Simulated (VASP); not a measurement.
Set up this calculation in VASP 6.6.1, as the native input.

* Task: single point
* Functional: r2SCAN
* Potentials or basis: VASP PAW PBE potentials, release 64 (Sr_sv, Al, H)
* Cutoff: 520 eV
* k mesh: 8 × 8 × 7
* Occupations: fermi-dirac, width 0.1 eV
* Spin: no spin polarisation
* Dipole correction: no
* Further INCAR settings: ALGO = Normal; EDIFF = 1e-06; NBANDS = 17

Crystal: SrAl2H2.

```
Sr Al H
1.0
     4.51992    0.00000    0.00000
    -2.25996    3.91437    0.00000
     0.00000    0.00000    4.76900
Sr Al H
1 2 2
Direct
  0.00000 0.00000 0.00000
  0.33333 0.66667 0.45923
  0.66667 0.33333 0.54077
  0.33333 0.66667 0.10308
  0.66667 0.33333 0.89692
```

These files were run (other wordings do the same):

POSCAR

```
SrAl2H2
1.0
    4.5199221226      0.0000000000      0.0000000000
   -2.2599610613      3.9143673813      0.0000000000
    0.0000000000      0.0000000000      4.7690001021
Sr Al H
1 2 2
Direct
    0.0000000000      0.0000000000      0.0000000000
    0.3333333333      0.6666666667      0.4592348331
    0.6666666667      0.3333333333      0.5407651669
    0.3333333333      0.6666666667      0.1030780995
    0.6666666667      0.3333333333      0.8969219005
```

INCAR.step1

```
PREC = Accurate ; ENCUT = 520
ISMEAR = -1 ; SIGMA = 0.1
LREAL = False ; LASPH = True
NELM = 80 ; NBANDS = 17
GGA = PE ; ALGO = Normal
EDIFF = 1E-4 ; LWAVE = True
LCHARG = False
```

INCAR.step2

```
PREC = Accurate ; ENCUT = 520
EDIFF = 1E-6 ; ISMEAR = -1
SIGMA = 0.1 ; LREAL = False
LASPH = True ; NELM = 80
ALGO = Normal ; ISIF = 2
LWAVE = False ; LCHARG = False
METAGGA = R2SCAN ; LMIXTAU = True
NBANDS = 17 ; ISTART = 1
```

KPOINTS

```
Automatic mesh
0
Gamma
  8 8 7
```

Potentials or basis: VASP PAW PBE potentials, release 64 (Sr_sv, Al, H).

Run with:

```bash
$ cat potpaw_PBE.64/Sr_sv/POTCAR potpaw_PBE.64/Al/POTCAR potpaw_PBE.64/H/POTCAR > POTCAR
$ cp INCAR.step1 INCAR
$ mpirun -np 1 vasp_std > vasp.out
$ cp INCAR.step2 INCAR
$ mpirun -np 1 vasp_std > vasp.out
```

Results of the run:

```
Pressure               : -0.1 GPa
Largest force          : 0.012 eV/Å
Band gap on the k mesh : none (metal or under the smearing width)
```

Caveat: the PAW data sets were made with another functional, which shifts forces and pressure a little.

Wall time 2.9 min on 1 thread of Intel(R) Xeon(R) Platinum 8375C CPU @ 2.90GHz (Ice Lake), with other jobs on the host, peak memory 0.27 GiB.
